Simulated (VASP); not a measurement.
# MoPd (R-3m) in VASP: notebook

Runs on MoPd. Level: PBEsol. Tasks: single point.

Everything below comes from runs of VASP 6.6.1. Logs are shortened: lines on timing, memory, paths and dates and some standing lists are left out, and cuts for length are marked.

## Step 1: The cell of the first run

Symmetry: R-3m, No. 166, trigonal system. Conventional cell: a = 2.680 Å, b = 2.680 Å, c = 13.453 Å, α = 90.00°, β = 90.00°, γ = 120.00°. Mo (site symmetry -3m) has 6 Mo at 2.68 Å and 6 Pd at 2.72 Å within 3.5 Å. Within 3.5 Å of Pd (site symmetry -3m) lie 6 Pd at 2.68 Å and 6 Mo at 2.72 Å.

## Step 2: Single point, PBEsol

Input file INCAR:

```
PREC = Accurate
ENCUT = 520
EDIFF = 1E-6
ISMEAR = 0
SIGMA = 0.15
LREAL = F
LASPH = T
NELM = 80
ALGO = Normal
ISIF = 2
LWAVE = F
LCHARG = F
GGA = PS
NBANDS = 19
```

Input file KPOINTS:

```
Automatic mesh
0
Gamma
  12 12 12
```

Input file POSCAR:

```
MoPd
1.0
    1.3397786944      0.7735215840      4.4844772682
   -1.3397786944      0.7735215840      4.4844772682
    0.0000000000     -1.5470431777      4.4844772682
Mo Pd
1 1
Direct
    0.0000000000      0.0000000000      0.0000000000
    0.5000000000      0.5000000000      0.5000000000
```

Potentials or basis: VASP PAW PBE potentials, release 64 (Mo_sv, Pd).

Launch:

```bash
> cat potpaw_PBE.64/Mo_sv/POTCAR potpaw_PBE.64/Pd/POTCAR > POTCAR
> mpirun -np 1 vasp_std > vasp.out
```

OUTCAR:

```text
PREC = Accurate
   ENCUT = 520
   EDIFF = 1E-6
   ISMEAR = 0
   LREAL = F
   LASPH = T
   NELM = 80
   ISIF = 2
   GGA = PS

 ion  position               nearest neighbor table
   1  0.000  0.000  0.000-   2 2.72   2 2.72   2 2.72   2 2.72   2 2.72   2 2.72
   2  0.500  0.500  0.500-   1 2.72   1 2.72   1 2.72   1 2.72   1 2.72   1 2.72

  LATTYP: Found a trigonal (rhomboedric) cell.
 ALAT       =     4.7438253509
 COS(alpha) =     0.8404713300

  Lattice vectors:

 A1 = (   1.3397786944,   0.7735215840,   4.4844772682)
 A2 = (  -1.3397786944,   0.7735215840,   4.4844772682)
 A3 = (   0.0000000000,  -1.5470431777,   4.4844772682)

Analysis of symmetry for initial positions (statically):
=====================================================================
 Subroutine PRICEL returns:
 Original cell was already a primitive cell.

 Routine SETGRP: Setting up the symmetry group for a
 trigonal (rhombohedral) supercell.

 Subroutine GETGRP returns: Found 12 space group operations
 (whereof 12 operations were pure point group operations)
 out of a pool of 12 trial point group operations.

The static configuration has the point symmetry D_3d.

Analysis of symmetry for dynamics (positions and initial velocities):
=====================================================================
 Subroutine PRICEL returns:
 Original cell was already a primitive cell.

 Routine SETGRP: Setting up the symmetry group for a
 trigonal (rhombohedral) supercell.

 Subroutine GETGRP returns: Found 12 space group operations
 (whereof 12 operations were pure point group operations)
 out of a pool of 12 trial point group operations.

The dynamic configuration has the point symmetry D_3d.

 Subroutine INISYM returns: Found 12 space group operations
 (whereof 12 operations are pure point group operations),
 and found     1 'primitive' translations

----------------------------------------------------------------------------------------

                                     Primitive cell

  volume of cell :      27.8849

  direct lattice vectors                    reciprocal lattice vectors
     1.339778694  0.773521584  4.484477268     0.373195963  0.215464790  0.074330477
    -1.339778694  0.773521584  4.484477268    -0.373195963  0.215464790  0.074330477
     0.000000000 -1.547043178  4.484477268     0.000000000 -0.430929581  0.074330476

  length of vectors
     4.743825351  4.743825351  4.743825351     0.437293177  0.437293177  0.437293178

  position of ions in fractional coordinates (direct lattice)
     0.000000000  0.000000000  0.000000000
     0.500000000  0.500000000  0.500000000

  ion indices of the primitive-cell ions
   primitive index   ion index
                 1           1
                 2           2

----------------------------------------------------------------------------------------

 KPOINTS: Automatic mesh

Automatic generation of k-mesh.
 Grid dimensions read from file:
 generate k-points for:   12   12   12

 Generating k-lattice:

  Cartesian coordinates                     Fractional coordinates (reciprocal lattice)
     0.031099664  0.017955399  0.006194206     0.083333333 -0.000000000  0.000000000
    -0.031099664  0.017955399  0.006194206    -0.000000000  0.083333333  0.000000000
     0.000000000 -0.035910798  0.006194206     0.000000000  0.000000000  0.083333333

  Length of vectors
     0.036441098  0.036441098  0.036441098

  Shift w.r.t. Gamma in fractional coordinates (k-lattice)
     0.000000000  0.000000000  0.000000000

 Subroutine IBZKPT returns following result:
 ===========================================

 Found    189 irreducible k-points:

 Following reciprocal coordinates:
            Coordinates               Weight
  0.000000  0.000000  0.000000      1.000000
  0.083333  0.000000  0.000000      6.000000
  0.166667  0.000000  0.000000      6.000000
  0.250000  0.000000  0.000000      6.000000
  0.333333  0.000000  0.000000      6.000000
  0.416667  0.000000  0.000000      6.000000
[... 16 lines left out ...]
  0.500000  0.166667  0.000000     12.000000
 -0.416667  0.166667 -0.000000     12.000000
 [... further k-points ...]
   k-points           NKPTS =    189   k-points in BZ     NKDIM =    189   number of bands    NBANDS=     19
   number of dos      NEDOS =    301   number of ions     NIONS =      2
   total plane-waves  NPLWV =  46656
   dimension x,y,z NGX =    36 NGY =   36 NGZ =   36
   dimension x,y,z NGXF=    72 NGYF=   72 NGZF=   72
   ions per type =               1   1
   NGX,Y,Z   is equivalent  to a cutoff of  12.62, 12.62, 12.62 a.u.
   NGXF,Y,Z  is equivalent  to a cutoff of  25.23, 25.23, 25.23 a.u.
 SYSTEM =  unknown system
   PREC   = accura    normal or accurate (medium, high low for compatibility)
   ISTART =      0    job   : 0-new  1-cont  2-samecut
   ICHARG =      2    charge: 1-file 2-atom 10-const
   ISPIN  =      1    spin polarized calculation?
   LNONCOLLINEAR =      F non collinear calculations
   LSORBIT =      F    spin-orbit coupling
   LASPH  =      T    aspherical Exc in radial PAW
   ENCUT  =  520.0 eV  38.22 Ry    6.18 a.u.   8.82  8.82  8.82*2*pi/ulx,y,z
   NELM   =     80;   NELMIN=  2; NELMDL= -5     # of ELM steps
   EDIFF  = 0.1E-05   stopping-criterion for ELM
   LREAL  =      F    real-space projection
   EDIFFG = 0.1E-04   stopping-criterion for IOM
   NSW    =      0    number of steps for IOM
   IBRION =     -1    ionic relax: 0-MD 1-quasi-New 2-CG
   NFREE  =      0    steps in history (QN), initial steepest desc. (CG)
   ISIF   =      2    stress and relaxation
   ISYM   =      2    0-nonsym 1-usesym 2-fastsym
   POTIM  = 0.5000    time-step for ionic-motion
   TEBEG  =    0.0;   TEEND  =   0.0 temperature during run
   PSTRESS=    0.0 pullay stress
   NELECT =      24.0000    total number of electrons
   NUPDOWN=      -1.0000    fix difference up-down
   EMIN   =  10.00;   EMAX   =-10.00  energy-range for DOS
   EFERMI =   0.00;   METHOD = LEGACY
   ISMEAR =     0;   SIGMA  =   0.15  broadening in eV -4-tet -1-fermi 0-gaus
   EFERMI_NEDOS =   21; number of points for ismear=-14 and -15
   IALGO  =     38    algorithm
   IMIX   =      4    mixing-type and parameters
     AMIX     =   0.40;   BMIX     =  1.00
     AMIX_MAG =   1.60;   BMIX_MAG =  1.00
  volume/ion in A,a.u.               =      13.94        94.09
  Fermi-wavevector in a.u.,A,eV,Ry     =   1.557241  2.942758 32.994105  2.424998
  Thomas-Fermi vector in A             =   2.660920
   LORBIT       =      0    0 simple, 1 ext, 2 COOP (PROOUT), +10 PAW based schemes
   GGA     = PS    functional components
   LHFCALC =     F    Hartree Fock is set to
   AEXX    =    0.0000 exact exchange contribution
   IVDW    =     0    specifies the selected vdW correction
   LEPSILON=     F    determine dielectric tensor
   LRPA    =     F    only Hartree local field effects (RPA)
 non-spin polarized calculation
 Gauss-broadening in eV      SIGMA  =   0.15
  energy-cutoff  :      520.00
  volume of cell :       27.88
 maximum number of plane-waves:       768
   NGX = 17   NGY = 17   NGZ = 17

 number of electron      24.0000001 magnetization

 Free energy of the ion-electron system (eV)
  ---------------------------------------------------
  ext. energy  EPLUGINS =         0.00000000
  ---------------------------------------------------
  free energy    TOTEN  =       -17.50885514 eV

  energy without entropy =      -17.48580209  energy(sigma->0) =      -17.49732861

 E-fermi :  12.7865     XC(G=0): -13.9796

 val. band max:       12.7837871587   @ k =  -0.4167  -0.4167   0.0833
 cond. band min:      12.7968633542   @ k =   0.1667   0.1667   0.0833
 fundamental gap:      0.0130761954
 Fermi energy:        12.7864580829

 k-point     1 :       0.0000    0.0000    0.0000
  band No.  band energies     occupation
      1     -48.1554      2.00000
      2     -22.3845      2.00000
      3     -21.3337      2.00000
      4     -21.3337      2.00000
      5       4.7339      2.00000
      6       6.5649      2.00000
[... 11 lines left out ...]
     18      26.3714      0.00000
     19      27.7683      0.00000

 k-point     2 :       0.0833    0.0000    0.0000
  band No.  band energies     occupation
      1     -48.1370      2.00000
      2     -22.3683      2.00000
      3     -21.4504      2.00000
      4     -21.3598      2.00000
      5       5.0004      2.00000
      6       6.7764      2.00000
[... 11 lines left out ...]
     18      27.0209      0.00000
     19      28.1574      0.00000

 k-point     3 :       0.1667    0.0000    0.0000
  band No.  band energies     occupation
      1     -48.0863      2.00000
      2     -22.3238      2.00000
      3     -21.7625      2.00000
      4     -21.4304      2.00000
      5       5.7312      2.00000
      6       7.2990      2.00000
[... 11 lines left out ...]
     18      28.4210      0.00000
     19      29.0556      0.00000

 k-point     4 :       0.2500    0.0000    0.0000
  band No.  band energies     occupation
      1     -48.0162      2.00000
      2     -22.2624      2.00000
      3     -22.1747      2.00000
      4     -21.5255      2.00000
      5       6.6585      2.00000
      6       7.7066      2.00000
[... 11 lines left out ...]
     18      26.9935      0.00000
     19      28.9229      0.00000

 k-point     5 :       0.3333    0.0000    0.0000
  band No.  band energies     occupation
      1     -47.9452      2.00000
      2     -22.5722      2.00000
      3     -22.2001      2.00000
      4     -21.6191      2.00000
      5       7.0542      2.00000
      6       7.9274      2.00000
[... 11 lines left out ...]
     18      25.1241      0.00000
     19      27.8949      0.00000

 k-point     6 :       0.4167    0.0000    0.0000
  band No.  band energies     occupation
      1     -47.8925      2.00000
      2     -22.8549      2.00000
      3     -22.1541      2.00000
      4     -21.6867      2.00000
      5       6.9404      2.00000
      6       7.7983      2.00000
[... 11 lines left out ...]
     18      26.0562      0.00000
     19      26.5149      0.00000

 k-point     7 :       0.5000    0.0000    0.0000
  band No.  band energies     occupation
      1     -47.8731      2.00000
      2     -22.9568      2.00000
      3     -22.1371      2.00000
      4     -21.7113      2.00000
      5       6.8749      2.00000
      6       7.7371      2.00000
[... 11 lines left out ...]
     18      25.1816      0.00000
     19      26.7668      0.00000

 k-point     8 :       0.0833    0.0833    0.0000
  band No.  band energies     occupation
      1     -48.1370      2.00000
      2     -22.3688      2.00000
      3     -21.4505      2.00000
      4     -21.3597      2.00000
      5       5.0220      2.00000
      6       6.7786      2.00000
[... 256 lines left out ...]
 k-point    20 :       0.2500    0.1667    0.0000
  band No.  band energies     occupation
      1     -48.0419      2.00000
      2     -22.2855      2.00000
      3     -22.0037      2.00000
      4     -21.5130      2.00000
      5       6.3844      2.00000
      6       7.5562      2.00000
[... 11 lines left out ...]
     18      28.3126      0.00000
     19      29.1457      0.00000

 k-point    21 :       0.3333    0.1667    0.0000
  band No.  band energies     occupation
      1     -47.9809      2.00000
      2     -22.2950      2.00000
      3     -22.2307      2.00000
      4     -21.6587      2.00000
      5       7.1937      2.00000
      6       7.9487      2.00000
[... 11 lines left out ...]
     18      26.9154      0.00000
     19      27.8106      0.00000

 k-point    22 :       0.4167    0.1667    0.0000
  band No.  band energies     occupation
      1     -47.9192      2.00000
      2     -22.5656      2.00000
      3     -22.1754      2.00000
      4     -21.8177      2.00000
      5       7.7045      2.00000
      6       7.8501      2.00000
[... 11 lines left out ...]
     18      25.6978      0.00000
     19      27.2316      0.00000

 k-point    23 :       0.5000    0.1667    0.0000
  band No.  band energies     occupation
      1     -47.8736      2.00000
      2     -22.7564      2.00000
      3     -22.1342      2.00000
      4     -21.9373      2.00000
      5       7.6004      2.00000
      6       7.7590      2.00000
[... 11 lines left out ...]
     18      26.5110      0.00000
     19      27.2954      0.00000

 k-point    24 :      -0.4167    0.1667   -0.0000
  band No.  band energies     occupation
      1     -47.8568      2.00000
      2     -22.8253      2.00000
      3     -22.1188      2.00000
      4     -21.9812      2.00000
      5       7.4639      2.00000
      6       7.7198      2.00000
[... 11 lines left out ...]
     18      25.4739      0.00000
     19      26.1506      0.00000

 [... further k-points ...]

------------------------ aborting loop because EDIFF is reached ----------------------------------------

  FORCE on cell =-STRESS in cart. coord.  units (eV):
  Direction    XX          YY          ZZ          XY          YZ          ZX
  --------------------------------------------------------------------------------------
  -------------------------------------------------------------------------------------
  Total        3.0579187      3.0579187      3.0783475      0.0000000     -0.0000000      0.0000000
  in kB      175.6984530    175.6984518    176.8722243      0.0000000     -0.0000001      0.0000000
  external PRESSURE =     176.0897097 kB  Pullay stress =       0.0000000 kB

 VOLUME and BASIS-vectors are now :
 -----------------------------------------------------------------------------
  energy-cutoff  :      520.00
  volume of cell :       27.88
      direct lattice vectors                 reciprocal lattice vectors
     1.339778694  0.773521584  4.484477268     0.373195963  0.215464790  0.074330477
    -1.339778694  0.773521584  4.484477268    -0.373195963  0.215464790  0.074330477
     0.000000000 -1.547043178  4.484477268     0.000000000 -0.430929581  0.074330476

 POSITION                                       TOTAL-FORCE (eV/Angst)
 -----------------------------------------------------------------------------------
      0.00000      0.00000      0.00000         0.000000     -0.000000      0.000000
      0.00000     -0.00000      6.72672         0.000000      0.000000      0.000000
 -----------------------------------------------------------------------------------
    total drift:                                0.000000     -0.000000      0.000000

  FREE ENERGIE OF THE ION-ELECTRON SYSTEM (eV)
  ---------------------------------------------------
  free  energy   TOTEN  =       -17.5088551386 eV

  energy  without entropy=      -17.4858020908  energy(sigma->0) =      -17.49732861
```

Run time: 2.1 min. Hardware: 1 thread of Intel Xeon Platinum 8259CL at 2.50GHz (Skylake/Cascade Lake), shared host; peak memory 0.28 GiB.

Results:

```
Free energy            : -17.5089 eV
Pressure               : 17.6 GPa
Band gap on the k mesh : zero (band 12 reaches 14.46 eV, above the bottom of band 13 at 11.61 eV)
```

Stress tensor (GPa, compression positive):
```
17.57  0.00  0.00
 0.00 17.57  0.00
 0.00  0.00 17.69
```

Caveat: the PAW data sets were made with another functional, which shifts forces and pressure a little.

(Part 1 of 2 ends here.)
